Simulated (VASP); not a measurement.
# Bi2S2O (P4/nmm) in VASP: notebook

Bi2S2O is run at these levels: PBEsol; tasks: single point.

All numbers are computed with VASP 6.6.1; they aren't measurements. Logs are shortened: lines on timing, memory, paths and dates and some standing lists are left out, and cuts for length are marked.

**1. The cell of the first run**

It takes space group P4/nmm (No. 129, tetragonal). The conventional cell has a = 3.888 Å, b = 3.888 Å, c = 13.339 Å, α = 90.00°, β = 90.00°, γ = 90.00°. Within 3.3 Å of Bi (site symmetry 4mm) lie 6 S at 2.48 to 3.15 Å. Bi (site symmetry 4mm) has 4 O at 2.32 Å and 4 S at 3.01 Å within 3.1 Å. S (site symmetry 4mm) has 5 Bi at 2.76 to 3.15 Å within 3.6 Å. S (site symmetry 4mm) has 5 Bi at 2.48 to 3.01 Å and 4 O at 3.15 Å within 3.3 Å. O (site symmetry -4m2) has 4 Bi at 2.32 Å and 4 O at 2.75 Å and 4 S at 3.15 Å within 3.2 Å.

**2. Single point, PBEsol (20.17 Å³/atom)**

Contents of INCAR:

```
SYSTEM = Bi2S2O
PREC = Accurate ; ENCUT = 520
EDIFF = 1E-6 ; ISMEAR = 0
SIGMA = 0.02 ; LREAL = .False.
LASPH = .True. ; NELM = 100
ALGO = Normal ; ISIF = 2
LWAVE = .False. ; LCHARG = .False.
GGA = PS ; NBANDS = 59
```

Contents of KPOINTS:

```
regular mesh
0
Gamma
  8 8 2
  0 0 0
```

Contents of POSCAR:

```
Bi2S2O
1.0
    3.8881761789      0.0000000000      0.0000000000
    0.0000000000      3.8881761789      0.0000000000
    0.0000000000      0.0000000000     13.3387210742
Bi S O
4 4 2
Direct
    0.0000000000      0.5000000000      0.8723718397
    0.5000000000      0.0000000000      0.1276281603
    0.5000000000      0.0000000000      0.5945900988
    0.0000000000      0.5000000000      0.4054099012
    0.5000000000      0.0000000000      0.8916040338
    0.0000000000      0.5000000000      0.1083959662
    0.0000000000      0.5000000000      0.6862134118
    0.5000000000      0.0000000000      0.3137865882
    0.0000000000      0.0000000000      0.5000000000
    0.5000000000      0.5000000000      0.5000000000
```

Potentials or basis: VASP PAW PBE potentials, release 64 (Bi_d, S, O).

Run with:

```bash
$ cat potpaw_PBE.64/Bi_d/POTCAR potpaw_PBE.64/S/POTCAR potpaw_PBE.64/O/POTCAR > POTCAR
$ mpirun -np 1 vasp_std > vasp.out
```

OUTCAR:

```text
SYSTEM = Bi2S2O
   PREC = Accurate
   ENCUT = 520
   EDIFF = 1E-6
   ISMEAR = 0
   LREAL = .False.
   LASPH = .True.
   NELM = 100
   ISIF = 2
   GGA = PS

 ion  position               nearest neighbor table
   1  0.000  0.500  0.872-   7 2.48   5 2.76   5 2.76   5 2.76   5 2.76   6 3.15
   2  0.500  0.000  0.128-   8 2.48   6 2.76   6 2.76   6 2.76   6 2.76   5 3.15
   3  0.500  0.000  0.595-   9 2.32  10 2.32  10 2.32   9 2.32   7 3.01   7 3.01   7 3.01   7 3.01
                             4 3.73   4 3.73   4 3.73   4 3.73
   4  0.000  0.500  0.405-   9 2.32  10 2.32   9 2.32  10 2.32   8 3.01   8 3.01   8 3.01   8 3.01
                             3 3.73   3 3.73   3 3.73   3 3.73
   5  0.500  0.000  0.892-   1 2.76   1 2.76   1 2.76   1 2.76   2 3.15
   6  0.000  0.500  0.108-   2 2.76   2 2.76   2 2.76   2 2.76   1 3.15
   7  0.000  0.500  0.686-   1 2.48   3 3.01   3 3.01   3 3.01   3 3.01
   8  0.500  0.000  0.314-   2 2.48   4 3.01   4 3.01   4 3.01   4 3.01
   9  0.000  0.000  0.500-   3 2.32   4 2.32   4 2.32   3 2.32
  10  0.500  0.500  0.500-   3 2.32   4 2.32   3 2.32   4 2.32

  LATTYP: Found a simple tetragonal cell.
 ALAT       =     3.8881761789
 C/A-ratio  =     3.4305855652

  Lattice vectors:

 A1 = (   3.8881761789,   0.0000000000,   0.0000000000)
 A2 = (   0.0000000000,   3.8881761789,   0.0000000000)
 A3 = (   0.0000000000,   0.0000000000,  13.3387210742)

Analysis of symmetry for initial positions (statically):
=====================================================================
 Subroutine PRICEL returns:
 Original cell was already a primitive cell.

 Routine SETGRP: Setting up the symmetry group for a
 simple tetragonal supercell.

 Subroutine GETGRP returns: Found 16 space group operations
 (whereof  8 operations were pure point group operations)
 out of a pool of 16 trial point group operations.

The static configuration has the point symmetry D_2d.
 The point group associated with its full space group is D_4h.

Analysis of symmetry for dynamics (positions and initial velocities):
=====================================================================
 Subroutine PRICEL returns:
 Original cell was already a primitive cell.

 Routine SETGRP: Setting up the symmetry group for a
 simple tetragonal supercell.

 Subroutine GETGRP returns: Found 16 space group operations
 (whereof  8 operations were pure point group operations)
 out of a pool of 16 trial point group operations.

The dynamic configuration has the point symmetry D_2d.
 The point group associated with its full space group is D_4h.

 Subroutine INISYM returns: Found 16 space group operations
 (whereof  8 operations are pure point group operations),
 and found     1 'primitive' translations

----------------------------------------------------------------------------------------

                                     Primitive cell

  volume of cell :     201.6536

  direct lattice vectors                    reciprocal lattice vectors
     3.888176179  0.000000000  0.000000000     0.257189992  0.000000000  0.000000000
     0.000000000  3.888176179  0.000000000     0.000000000  0.257189992  0.000000000
     0.000000000  0.000000000 13.338721074     0.000000000  0.000000000  0.074969706

  length of vectors
     3.888176179  3.888176179 13.338721074     0.257189992  0.257189992  0.074969706

  position of ions in fractional coordinates (direct lattice)
     0.000000000  0.500000000  0.872371840
     0.500000000  0.000000000  0.127628160
     0.500000000  0.000000000  0.594590099
     0.000000000  0.500000000  0.405409901
     0.500000000  0.000000000  0.891604034
     0.000000000  0.500000000  0.108395966
     0.000000000  0.500000000  0.686213412
     0.500000000  0.000000000  0.313786588
     0.000000000  0.000000000  0.500000000
     0.500000000  0.500000000  0.500000000

  ion indices of the primitive-cell ions
   primitive index   ion index
                 1           1
                 2           2
                 3           3
                 4           4
                 5           5
                 6           6
                 7           7
                 8           8
                 9           9
                10          10

----------------------------------------------------------------------------------------

 KPOINTS: regular mesh

Automatic generation of k-mesh.
 Grid dimensions read from file:
 generate k-points for:    8    8    2

 Generating k-lattice:

  Cartesian coordinates                     Fractional coordinates (reciprocal lattice)
     0.032148749  0.000000000  0.000000000     0.125000000  0.000000000  0.000000000
     0.000000000  0.032148749  0.000000000     0.000000000  0.125000000  0.000000000
     0.000000000  0.000000000  0.037484853     0.000000000  0.000000000  0.500000000

  Length of vectors
     0.032148749  0.032148749  0.037484853

  Shift w.r.t. Gamma in fractional coordinates (k-lattice)
     0.000000000  0.000000000  0.000000000

 Subroutine IBZKPT returns following result:
 ===========================================

 Found     30 irreducible k-points:

 Following reciprocal coordinates:
            Coordinates               Weight
  0.000000  0.000000  0.000000      1.000000
  0.125000  0.000000  0.000000      4.000000
  0.250000  0.000000  0.000000      4.000000
  0.375000  0.000000  0.000000      4.000000
  0.500000  0.000000  0.000000      2.000000
  0.125000  0.125000  0.000000      4.000000
[... 16 lines left out ...]
  0.375000  0.125000  0.500000      8.000000
  0.500000  0.125000  0.500000      4.000000
 [... further k-points ...]
   k-points           NKPTS =     30   k-points in BZ     NKDIM =     30   number of bands    NBANDS=     59
   number of dos      NEDOS =    301   number of ions     NIONS =     10
   total plane-waves  NPLWV =  90000
   dimension x,y,z NGX =    30 NGY =   30 NGZ =  100
   dimension x,y,z NGXF=    60 NGYF=   60 NGZF=  200
   ions per type =               4   4   2
   NGX,Y,Z   is equivalent  to a cutoff of  12.83, 12.83, 12.46 a.u.
   NGXF,Y,Z  is equivalent  to a cutoff of  25.65, 25.65, 24.93 a.u.
 SYSTEM =  Bi2S2O
   PREC   = accura    normal or accurate (medium, high low for compatibility)
   ISTART =      0    job   : 0-new  1-cont  2-samecut
   ICHARG =      2    charge: 1-file 2-atom 10-const
   ISPIN  =      1    spin polarized calculation?
   LNONCOLLINEAR =      F non collinear calculations
   LSORBIT =      F    spin-orbit coupling
   LASPH  =      T    aspherical Exc in radial PAW
   ENCUT  =  520.0 eV  38.22 Ry    6.18 a.u.   7.23  7.23 24.80*2*pi/ulx,y,z
   NELM   =    100;   NELMIN=  2; NELMDL= -5     # of ELM steps
   EDIFF  = 0.1E-05   stopping-criterion for ELM
   LREAL  =      F    real-space projection
   EDIFFG = 0.1E-04   stopping-criterion for IOM
   NSW    =      0    number of steps for IOM
   IBRION =     -1    ionic relax: 0-MD 1-quasi-New 2-CG
   NFREE  =      0    steps in history (QN), initial steepest desc. (CG)
   ISIF   =      2    stress and relaxation
   ISYM   =      2    0-nonsym 1-usesym 2-fastsym
   POTIM  = 0.5000    time-step for ionic-motion
   TEBEG  =    0.0;   TEEND  =   0.0 temperature during run
   PSTRESS=    0.0 pullay stress
   NELECT =      96.0000    total number of electrons
   NUPDOWN=      -1.0000    fix difference up-down
   EMIN   =  10.00;   EMAX   =-10.00  energy-range for DOS
   EFERMI =   0.00;   METHOD = LEGACY
   ISMEAR =     0;   SIGMA  =   0.02  broadening in eV -4-tet -1-fermi 0-gaus
   EFERMI_NEDOS =   21; number of points for ismear=-14 and -15
   IALGO  =     38    algorithm
   IMIX   =      4    mixing-type and parameters
     AMIX     =   0.40;   BMIX     =  1.00
     AMIX_MAG =   1.60;   BMIX_MAG =  1.00
  volume/ion in A,a.u.               =      20.17       136.08
  Fermi-wavevector in a.u.,A,eV,Ry     =   1.278291  2.415621 22.232315  1.634029
  Thomas-Fermi vector in A             =   2.410843
   LORBIT       =      0    0 simple, 1 ext, 2 COOP (PROOUT), +10 PAW based schemes
   GGA     = PS    functional components
   LHFCALC =     F    Hartree Fock is set to
   AEXX    =    0.0000 exact exchange contribution
   IVDW    =     0    specifies the selected vdW correction
   LEPSILON=     F    determine dielectric tensor
   LRPA    =     F    only Hartree local field effects (RPA)
 non-spin polarized calculation
 Gauss-broadening in eV      SIGMA  =   0.02
  energy-cutoff  :      520.00
  volume of cell :      201.65
 maximum number of plane-waves:      5480
 NGX is ok and might be reduce to    30
   NGX = 15   NGY = 15   NGZ = 49

 number of electron      95.9999967 magnetization

 Free energy of the ion-electron system (eV)
  ---------------------------------------------------
  ext. energy  EPLUGINS =         0.00000000
  ---------------------------------------------------
  free energy    TOTEN  =       -52.06597043 eV

  energy without entropy =      -52.06597043  energy(sigma->0) =      -52.06597043

 E-fermi :   6.7305     XC(G=0): -10.6227

 val. band max:        6.5987465864   @ k =   0.5000   0.0000   0.5000
 cond. band min:       7.5255688829   @ k =   0.5000   0.0000   0.5000
 fundamental gap:      0.9268222965
 Fermi energy:         6.7304582703

 k-point     1 :       0.0000    0.0000    0.0000
  band No.  band energies     occupation
      1     -16.2269      2.00000
      2     -16.2245      2.00000
      3     -16.1849      2.00000
      4     -16.1829      2.00000
      5     -16.1716      2.00000
      6     -16.1614      2.00000
[... 51 lines left out ...]
     58      11.8912      0.00000
     59      12.3932      0.00000

 k-point     2 :       0.1250    0.0000    0.0000
  band No.  band energies     occupation
      1     -16.2213      2.00000
      2     -16.2190      2.00000
      3     -16.1887      2.00000
      4     -16.1868      2.00000
      5     -16.1671      2.00000
      6     -16.1576      2.00000
[... 51 lines left out ...]
     58      11.7471      0.00000
     59      11.8980      0.00000

 k-point     3 :       0.2500    0.0000    0.0000
  band No.  band energies     occupation
      1     -16.2100      2.00000
      2     -16.2080      2.00000
      3     -16.1978      2.00000
      4     -16.1964      2.00000
      5     -16.1537      2.00000
      6     -16.1464      2.00000
[... 1238 lines left out ...]
      5     -16.1360      2.00000
      6     -16.1325      2.00000
[... 51 lines left out ...]
     58      11.2755      0.00000
     59      12.1213      0.00000

 k-point    24 :       0.5000    0.1250    0.5000
  band No.  band energies     occupation
      1     -16.2177      2.00000
      2     -16.2177      2.00000
      3     -16.1893      2.00000
      4     -16.1893      2.00000
      5     -16.1280      2.00000
      6     -16.1280      2.00000
[... 51 lines left out ...]
     58      11.3155      0.00000
     59      12.3267      0.00000

 [... further k-points ...]

------------------------ aborting loop because EDIFF is reached ----------------------------------------

  FORCE on cell =-STRESS in cart. coord.  units (eV):
  Direction    XX          YY          ZZ          XY          YZ          ZX
  --------------------------------------------------------------------------------------
  -------------------------------------------------------------------------------------
  Total        5.8231531      5.8231531      5.7740976      0.0000000      0.0000000      0.0000000
  in kB       46.2660830     46.2660830     45.8763275      0.0000000      0.0000000      0.0000000
  external PRESSURE =      46.1361645 kB  Pullay stress =       0.0000000 kB

 VOLUME and BASIS-vectors are now :
 -----------------------------------------------------------------------------
  energy-cutoff  :      520.00
  volume of cell :      201.65
      direct lattice vectors                 reciprocal lattice vectors
     3.888176179  0.000000000  0.000000000     0.257189992  0.000000000  0.000000000
     0.000000000  3.888176179  0.000000000     0.000000000  0.257189992  0.000000000
     0.000000000  0.000000000 13.338721074     0.000000000  0.000000000  0.074969706

 POSITION                                       TOTAL-FORCE (eV/Angst)
 -----------------------------------------------------------------------------------
      0.00000      1.94409     11.63632        -0.000000      0.000000     -0.002609
      1.94409      0.00000      1.70240        -0.000000     -0.000000      0.002609
      1.94409      0.00000      7.93107         0.000000      0.000000      0.048191
      0.00000      1.94409      5.40765        -0.000000      0.000000     -0.048191
      1.94409      0.00000     11.89286        -0.000000      0.000000     -0.003606
      0.00000      1.94409      1.44586        -0.000000     -0.000000      0.003606
      0.00000      1.94409      9.15321        -0.000000      0.000000      0.014027
      1.94409      0.00000      4.18551         0.000000      0.000000     -0.014027
      0.00000      0.00000      6.66936        -0.000000      0.000000      0.000000
      1.94409      1.94409      6.66936         0.000000     -0.000000      0.000000
 -----------------------------------------------------------------------------------
    total drift:                                0.000000      0.000000      0.000000

  FREE ENERGIE OF THE ION-ELECTRON SYSTEM (eV)
  ---------------------------------------------------
  free  energy   TOTEN  =       -52.0659704335 eV

  energy  without entropy=      -52.0659704335  energy(sigma->0) =      -52.06597043
```

Run time: 12 min. Hardware: 1 thread of Intel Xeon 8259CL, shared host; peak memory 0.44 GiB.

Results:

```yaml
Free_energy: -52.0660 eV
Pressure: 4.6 GPa
Largest_force: 0.048 eV/Å
Band_gap_on_the_k_mesh: 0.93 eV
```

Forces in eV/Å, atoms in the order of the input:
```
Bi   0.000  0.000 -0.003
Bi   0.000  0.000  0.003
Bi   0.000  0.000  0.048
Bi   0.000  0.000 -0.048
S    0.000  0.000 -0.004
S    0.000  0.000  0.004
S    0.000  0.000  0.014
S    0.000  0.000 -0.014
O    0.000  0.000  0.000
O    0.000  0.000  0.000
```

Levels at points of the mesh, in eV from the valence-band top:
| k point | band 45 | band 46 | band 47 | band 48 | band 49 | band 50 | band 51 | band 52 |
| --- | --- | --- | --- | --- | --- | --- | --- | --- |
| (0.00, 0.00, 0.00) | -1.20 | -0.90 | -0.90 | -0.74 | 1.56 | 2.53 | 3.73 | 4.15 |
| (0.50, 0.00, 0.00) | -0.39 | -0.39 | -0.01 | -0.01 | 0.93 | 0.93 | 1.36 | 1.36 |
| (0.50, 0.50, 0.00) | -1.31 | -1.31 | -1.23 | -1.23 | 3.23 | 3.23 | 4.22 | 4.22 |
| (0.00, 0.00, 0.50) | -1.16 | -0.88 | -0.88 | -0.85 | 1.74 | 2.60 | 3.74 | 4.20 |
| (0.50, 0.00, 0.50) | -0.43 | -0.43 | 0.00 | 0.00 | 0.93 | 0.93 | 1.35 | 1.35 |
| (0.50, 0.50, 0.50) | -1.23 | -1.23 | -1.04 | -1.04 | 3.54 | 3.54 | 3.87 | 3.87 |

Caveat: the cell stands under pressure; the PAW data sets were made with another functional, which shifts forces and pressure a little; spin-orbit coupling is left out, which moves the levels of the heavy elements.

[end of part 1 of 2]
